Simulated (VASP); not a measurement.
Ca3Zn8As8 (a cell with a defect), 19 atoms in the cell. The cell holds a defect, 19 atoms: a = 8.321 Å, b = 8.321 Å, c = 7.007 Å, α = 90.00°, β = 90.00°, γ = 120.00°. 

```yaml
Program: VASP 6.6.1
Task: single point
Functional: PBE
Potentials_or_basis: VASP PAW PBE potentials, release 64 (As, Ca_sv, Zn)
Cutoff: 520 eV
k_mesh: 2 × 2 × 2
Occupations: gaussian, width 0.1 eV
Spin: no spin polarisation
Dipole_correction: no
Further_INCAR_settings: LREAL = Auto; ALGO = Fast; EDIFF = 1e-06; NBANDS = 98
```

Potentials or basis: VASP PAW PBE potentials, release 64 (As, Ca_sv, Zn).

Launch:

```console
$ cat potpaw_PBE.64/As/POTCAR potpaw_PBE.64/Ca_sv/POTCAR potpaw_PBE.64/Zn/POTCAR > POTCAR
$ mpirun -np 1 vasp_std > vasp.out
```

Hardware: 1 thread of Intel(R) Xeon(R) 6975P-C (Granite Rapids), with other jobs on the host.

Task: How long does it take, and how much memory?

Result: It took 11 min on 1 thread of Intel(R) Xeon(R) 6975P-C (Granite Rapids), on a shared host, peak memory 0.6 GiB. Counts: scf iterations 25, k points 8.
